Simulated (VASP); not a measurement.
# GdCoSi3 (I4mm) in VASP: single point with PBEsol

Aim: the single point of GdCoSi3 with PBEsol.

All numbers are computed with VASP 6.6.1; they aren't measurements. Logs are shortened: lines on timing, memory, paths and dates and some standing lists are left out, and cuts for length are marked.

### 1 The cell of the first run

Symmetry: I4mm, No. 107, tetragonal system. The conventional cell has a = 4.085 Å, b = 4.085 Å, c = 9.668 Å, α = 90.00°, β = 90.00°, γ = 90.00°. Co (site symmetry 4mm) has 5 Si at 2.24 to 2.26 Å within 3.0 Å. Gd (site symmetry 4mm) has 12 Si at 2.97 to 3.23 Å and 5 Co at 3.27 to 3.30 Å within 3.9 Å. Si (site symmetry 4mm) has 1 Co at 2.24 Å and 4 Si at 2.61 Å and 4 Gd at 2.97 Å within 3.0 Å. Si (site symmetry 2mm) has 2 Co at 2.26 Å and 6 Si at 2.61 to 2.89 Å and 2 Gd at 3.10 Å within 3.1 Å.

### 2 Single point, PBEsol, collinear spin, ferromagnetic start

The input, INCAR:

```
SYSTEM = GdCoSi3
PREC     = Accurate       ! precision mode
ENCUT    = 520            ! plane-wave cutoff, eV
EDIFF    = 1E-7           ! SCF threshold, eV
ISMEAR   = 0              ! smearing method
SIGMA    = 0.1            ! smearing width, eV
LREAL    = .False.        ! projectors in reciprocal space
LASPH    = .True.         ! aspherical terms in the spheres
NELM     = 150            ! most SCF steps
ALGO     = Normal         ! electronic algorithm
ISIF     = 2              ! what is computed and relaxed
LWAVE    = .False.        ! write WAVECAR
LCHARG   = .False.        ! write CHGCAR
ISPIN    = 2              ! spin polarisation
MAGMOM   = 1.5 7 0 0 0    ! initial moments
LORBIT   = 11             ! projections on sites
LMAXMIX  = 6              ! l up to which the mixer works
GGA      = PS             ! functional
NBANDS   = 32             ! bands
```

The input, KPOINTS:

```
Automatic mesh
0
Gamma
  6 6 6
  0 0 0
```

The input, POSCAR:

```
GdCoSi3
1.0
   -2.0426128600      2.0426128600      4.8342058700
    2.0426128600     -2.0426128600      4.8342058700
    2.0426128600      2.0426128600     -4.8342058700
Co Gd Si
1 1 3
Direct
    0.6611770000      0.6611770000      0.0000000000
    0.0024410000      0.0024410000      0.0000000000
    0.4297840000      0.4297840000      0.0000000000
    0.2617990000      0.7617990000      0.5000000000
    0.7617990000      0.2617990000      0.5000000000
```

Potentials or basis: VASP PAW PBE potentials, release 64 (Co, Gd, Si).

The run is started by

```bash
cat potpaw_PBE.64/Co/POTCAR potpaw_PBE.64/Gd/POTCAR potpaw_PBE.64/Si/POTCAR > POTCAR
mpirun -np 1 vasp_std > vasp.out
```

OUTCAR:

```text
SYSTEM = GdCoSi3
   PREC = Accurate
   ENCUT = 520
   EDIFF = 1E-7
   ISMEAR = 0
   LREAL = .False.
   LASPH = .True.
   NELM = 150
   ISIF = 2
   ISPIN = 2
   LORBIT = 11
   GGA = PS

 ion  position               nearest neighbor table
   1  0.661  0.661  0.000-   3 2.24   5 2.26   4 2.26   4 2.26   5 2.26   2 3.27   2 3.27   2 3.27
                             2 3.27   2 3.30
   2  0.002  0.002  0.000-   3 2.97   3 2.97   3 2.97   3 2.97   5 3.10   5 3.10   4 3.10   4 3.10
                             5 3.23   4 3.23   5 3.23   4 3.23   1 3.27   1 3.27   1 3.27   1 3.27
   3  0.430  0.430  0.000-   1 2.24   4 2.61   5 2.61   4 2.61   5 2.61   2 2.97   2 2.97   2 2.97
                             2 2.97
   4  0.262  0.762  0.500-   1 2.26   1 2.26   3 2.61   3 2.61   5 2.89   5 2.89   5 2.89   5 2.89
                             2 3.10   2 3.10   2 3.23   2 3.23
   5  0.762  0.262  0.500-   1 2.26   1 2.26   3 2.61   3 2.61   4 2.89   4 2.89   4 2.89   4 2.89
                             2 3.10   2 3.10   2 3.23   2 3.23

  LATTYP: Found a body centered tetragonal cell.
 ALAT       =     4.0852257200
 C/A-ratio  =     2.3666774868

  Lattice vectors:

 A1 = (  -2.0426128600,   2.0426128600,   4.8342058700)
 A2 = (   2.0426128600,  -2.0426128600,   4.8342058700)
 A3 = (   2.0426128600,   2.0426128600,  -4.8342058700)

Analysis of symmetry for initial positions (statically):
=====================================================================
 Subroutine PRICEL returns:
 Original cell was already a primitive cell.

 Routine SETGRP: Setting up the symmetry group for a
 body centered tetragonal supercell.

 Subroutine GETGRP returns: Found  8 space group operations
 (whereof  8 operations were pure point group operations)
 out of a pool of 16 trial point group operations.

The static configuration has the point symmetry C_4v.

Analysis of symmetry for dynamics (positions and initial velocities):
=====================================================================
 Subroutine PRICEL returns:
 Original cell was already a primitive cell.

 Routine SETGRP: Setting up the symmetry group for a
 body centered tetragonal supercell.

 Subroutine GETGRP returns: Found  8 space group operations
 (whereof  8 operations were pure point group operations)
 out of a pool of 16 trial point group operations.

The dynamic configuration has the point symmetry C_4v.

Analysis of structural, dynamic, and magnetic symmetry:
=====================================================================
[... 152 lines left out ...]
 NGX is ok and might be reduce to    42
   NGX = 21   NGY = 21   NGZ = 21

 number of electron      38.9999998 magnetization       6.8749972

 Free energy of the ion-electron system (eV)
  ---------------------------------------------------
  ext. energy  EPLUGINS =         0.00000000
  ---------------------------------------------------
  free energy    TOTEN  =       -40.87367737 eV

  energy without entropy =      -40.86582320  energy(sigma->0) =      -40.86975029

 E-fermi :   7.8796     XC(G=0): -11.4860

 val. band max:        7.8757151986   @ k =  -0.1667   0.5000   0.1667
 cond. band min:       7.9104665816   @ k =   0.1667   0.1667   0.0000
 fundamental gap:      0.0347513830
 Fermi energy:         7.8796309933

 spin component 1

 k-point     1 :       0.0000    0.0000    0.0000
  band No.  band energies     occupation
      1     -36.9456      1.00000
      2     -14.4627      1.00000
      3     -14.3453      1.00000
      4     -14.3453      1.00000
      5      -4.2872      1.00000
      6       1.2538      1.00000
[... 805 lines left out ...]
     30      11.9871      0.00000
     31      13.0365      0.00000

 [... further k-points ...]

 spin component 2

 k-point     1 :       0.0000    0.0000    0.0000
  band No.  band energies     occupation
      1     -33.8658      1.00000
      2     -12.3130      1.00000
      3     -12.1671      1.00000
      4     -12.1671      1.00000
      5      -4.2615      1.00000
      6       1.3025      1.00000
[... 805 lines left out ...]
     30      12.2398      0.00000
     31      13.5391      0.00000

 [... further k-points ...]

 [bands above 31 left out]

------------------------ aborting loop because EDIFF is reached ----------------------------------------

  FORCE on cell =-STRESS in cart. coord.  units (eV):
  Direction    XX          YY          ZZ          XY          YZ          ZX
  --------------------------------------------------------------------------------------
  -------------------------------------------------------------------------------------
  Total       -2.8242991     -2.8242991     -3.3632033      0.0000000      0.0000000      0.0000000
  in kB      -56.0872321    -56.0872321    -66.7892313      0.0000000      0.0000000      0.0000000
  external PRESSURE =     -59.6545652 kB  Pullay stress =       0.0000000 kB

 VOLUME and BASIS-vectors are now :
 -----------------------------------------------------------------------------
  energy-cutoff  :      520.00
  volume of cell :       80.68
      direct lattice vectors                 reciprocal lattice vectors
    -2.042612860  2.042612860  4.834205870     0.000000000  0.244784516  0.103429604
     2.042612860 -2.042612860  4.834205870     0.244784516  0.000000000  0.103429604
     2.042612860  2.042612860 -4.834205870     0.244784516  0.244784516  0.000000000

 POSITION                                       TOTAL-FORCE (eV/Angst)
 -----------------------------------------------------------------------------------
      0.00000      0.00000      6.39253        -0.000000     -0.000000      0.072934
      0.00000      0.00000      0.02360         0.000000      0.000000      0.025227
      0.00000      0.00000      4.15533         0.000000      0.000000      0.138204
      2.04261      0.00000      2.53118        -0.000000     -0.000000     -0.118182
      0.00000      2.04261      2.53118         0.000000      0.000000     -0.118182
 -----------------------------------------------------------------------------------
    total drift:                               -0.000000     -0.000000      0.000025

  FREE ENERGIE OF THE ION-ELECTRON SYSTEM (eV)
  ---------------------------------------------------
  free  energy   TOTEN  =       -40.8736773703 eV

  energy  without entropy=      -40.8658232022  energy(sigma->0) =      -40.86975029

 total charge

# of ion       s       p       d       f       tot
--------------------------------------------------
    1        0.485   0.632   7.523   0.000   8.640
    2        2.018   5.589   0.567   7.038  15.211
    3        0.781   0.878   0.000   0.000   1.659
    4        0.773   0.824   0.000   0.000   1.598
    5        0.773   0.824   0.000   0.000   1.598
--------------------------------------------------
tot          4.832   8.747   8.090   7.038  28.706

 magnetization (x)

# of ion       s       p       d       f       tot
--------------------------------------------------
    1       -0.004  -0.012  -0.016   0.000  -0.032
    2       -0.005  -0.072   0.076   6.746   6.746
    3       -0.004  -0.012   0.000   0.000  -0.016
    4       -0.004  -0.011   0.000   0.000  -0.015
    5       -0.004  -0.011   0.000   0.000  -0.015
--------------------------------------------------
tot         -0.020  -0.118   0.061   6.746   6.669
```

OSZICAR:

```text
N       E                     dE             d eps       ncg     rms          rms(c)
DAV:   1     0.218902390754E+03    0.21890E+03   -0.14144E+04  5560   0.518E+03
DAV:   2    -0.575129949571E+01   -0.22465E+03   -0.19894E+03  5896   0.534E+02
DAV:   3    -0.379041256410E+02   -0.32153E+02   -0.31204E+02  5848   0.125E+02
[... 44 lines left out ...]
DAV:  48    -0.408736793828E+02   -0.14102E-05   -0.35597E-06  6008   0.872E-02    0.402E-02
DAV:  49    -0.408736773962E+02    0.19866E-05   -0.69828E-06  5400   0.132E-01    0.112E-02
DAV:  50    -0.408736776027E+02   -0.20648E-06   -0.93931E-07  4872   0.497E-02    0.829E-03
DAV:  51    -0.408736773437E+02    0.25894E-06   -0.66378E-07  4560   0.406E-02    0.350E-03
DAV:  52    -0.408736773703E+02   -0.26570E-07   -0.29633E-07  4168   0.292E-03
   1 F= -.40873677E+02 E0= -.40869750E+02  d E =-.785417E-02  mag=     6.8750
```

stdout:

```text
POSCAR found type information on POSCAR CoGdSi
 POSCAR found :  3 types and       5 ions
 scaLAPACK will be used
 -----------------------------------------------------------------------------
|                                                                             |
|                                                                             |
|     You enforced a specific xc type in the INCAR file but a different       |
|     I HOPE YOU KNOW WHAT YOU ARE DOING!                                     |
|                                                                             |
 -----------------------------------------------------------------------------

 LDA part: xc-table for (Slater+PW92), standard interpolation
 POSCAR, INCAR and KPOINTS ok, starting setup
 FFT: planning ... GRIDC
 FFT: planning ... GRID_SOFT
 FFT: planning ... GRID
 WAVECAR not read
 entering main loop
```

Wall time 17 min (1 thread of Intel Xeon Platinum 8259CL at 2.50GHz (Skylake/Cascade Lake), shared host); peak memory 0.41 GiB.

What came out:

| Item | Value |
| --- | --- |
| Free energy | -40.8737 eV |
| Pressure | -6.0 GPa |
| Largest force | 0.138 eV/Å |
| Net moment | 6.87 μB per cell |
| Site moments | Co -0.03; Gd +6.75; Si -0.02, -0.01 (each value once) μB |
| Valence electrons inside the program's atomic spheres | Co 8.64; Gd 15.21; Si 1.66, 1.60 (each value once) |

Forces in eV/Å, atoms in the order of the input:
```
Co   0.000  0.000  0.073
Gd   0.000  0.000  0.025
Si   0.000  0.000  0.138
Si   0.000  0.000 -0.118
Si   0.000  0.000 -0.118
```

Levels at points of the mesh, in eV from the Fermi level:
Spin up:
```
           k point  band 21  band 22  band 23  band 24  band 25  band 26
(0.00, 0.00, 0.00)    -1.21    -1.21     0.28     0.28     0.87     0.99
(0.50, 0.00, 0.00)    -1.83    -1.32    -0.30     0.16     1.37     1.48
(0.50, 0.50, 0.00)    -2.04    -1.55    -1.43     1.68     2.65     3.17
(0.50, 0.50, 0.50)    -1.53    -0.52     0.61     0.61     1.15     1.68
```
Spin down:
```csv
k point,band 12,band 13,band 14,band 15,band 16,band 17,band 18,band 19,band 20,band 21
"(0.00, 0.00, 0.00)",-1.95,-1.91,-1.20,-1.20,-0.17,-0.17,0.81,0.83,0.83,0.84
"(0.50, 0.00, 0.00)",-2.22,-2.04,-1.77,-1.25,-0.50,-0.08,0.72,0.83,0.85,0.87
"(0.50, 0.50, 0.00)",-2.23,-2.14,-2.05,-1.56,-1.44,0.71,0.74,0.79,0.87,0.87
"(0.50, 0.50, 0.50)",-1.89,-1.86,-1.68,-0.43,0.61,0.64,0.64,0.81,0.84,1.01
```

Caveat: the cell stands under tension; the PAW data sets were made with another functional, which shifts forces and pressure a little; spin-orbit coupling is left out, which moves the levels of the heavy elements; semilocal functionals describe open f shells poorly, which spoils levels, moments and volumes. The state reached can hang on the start; a lower one may exist.
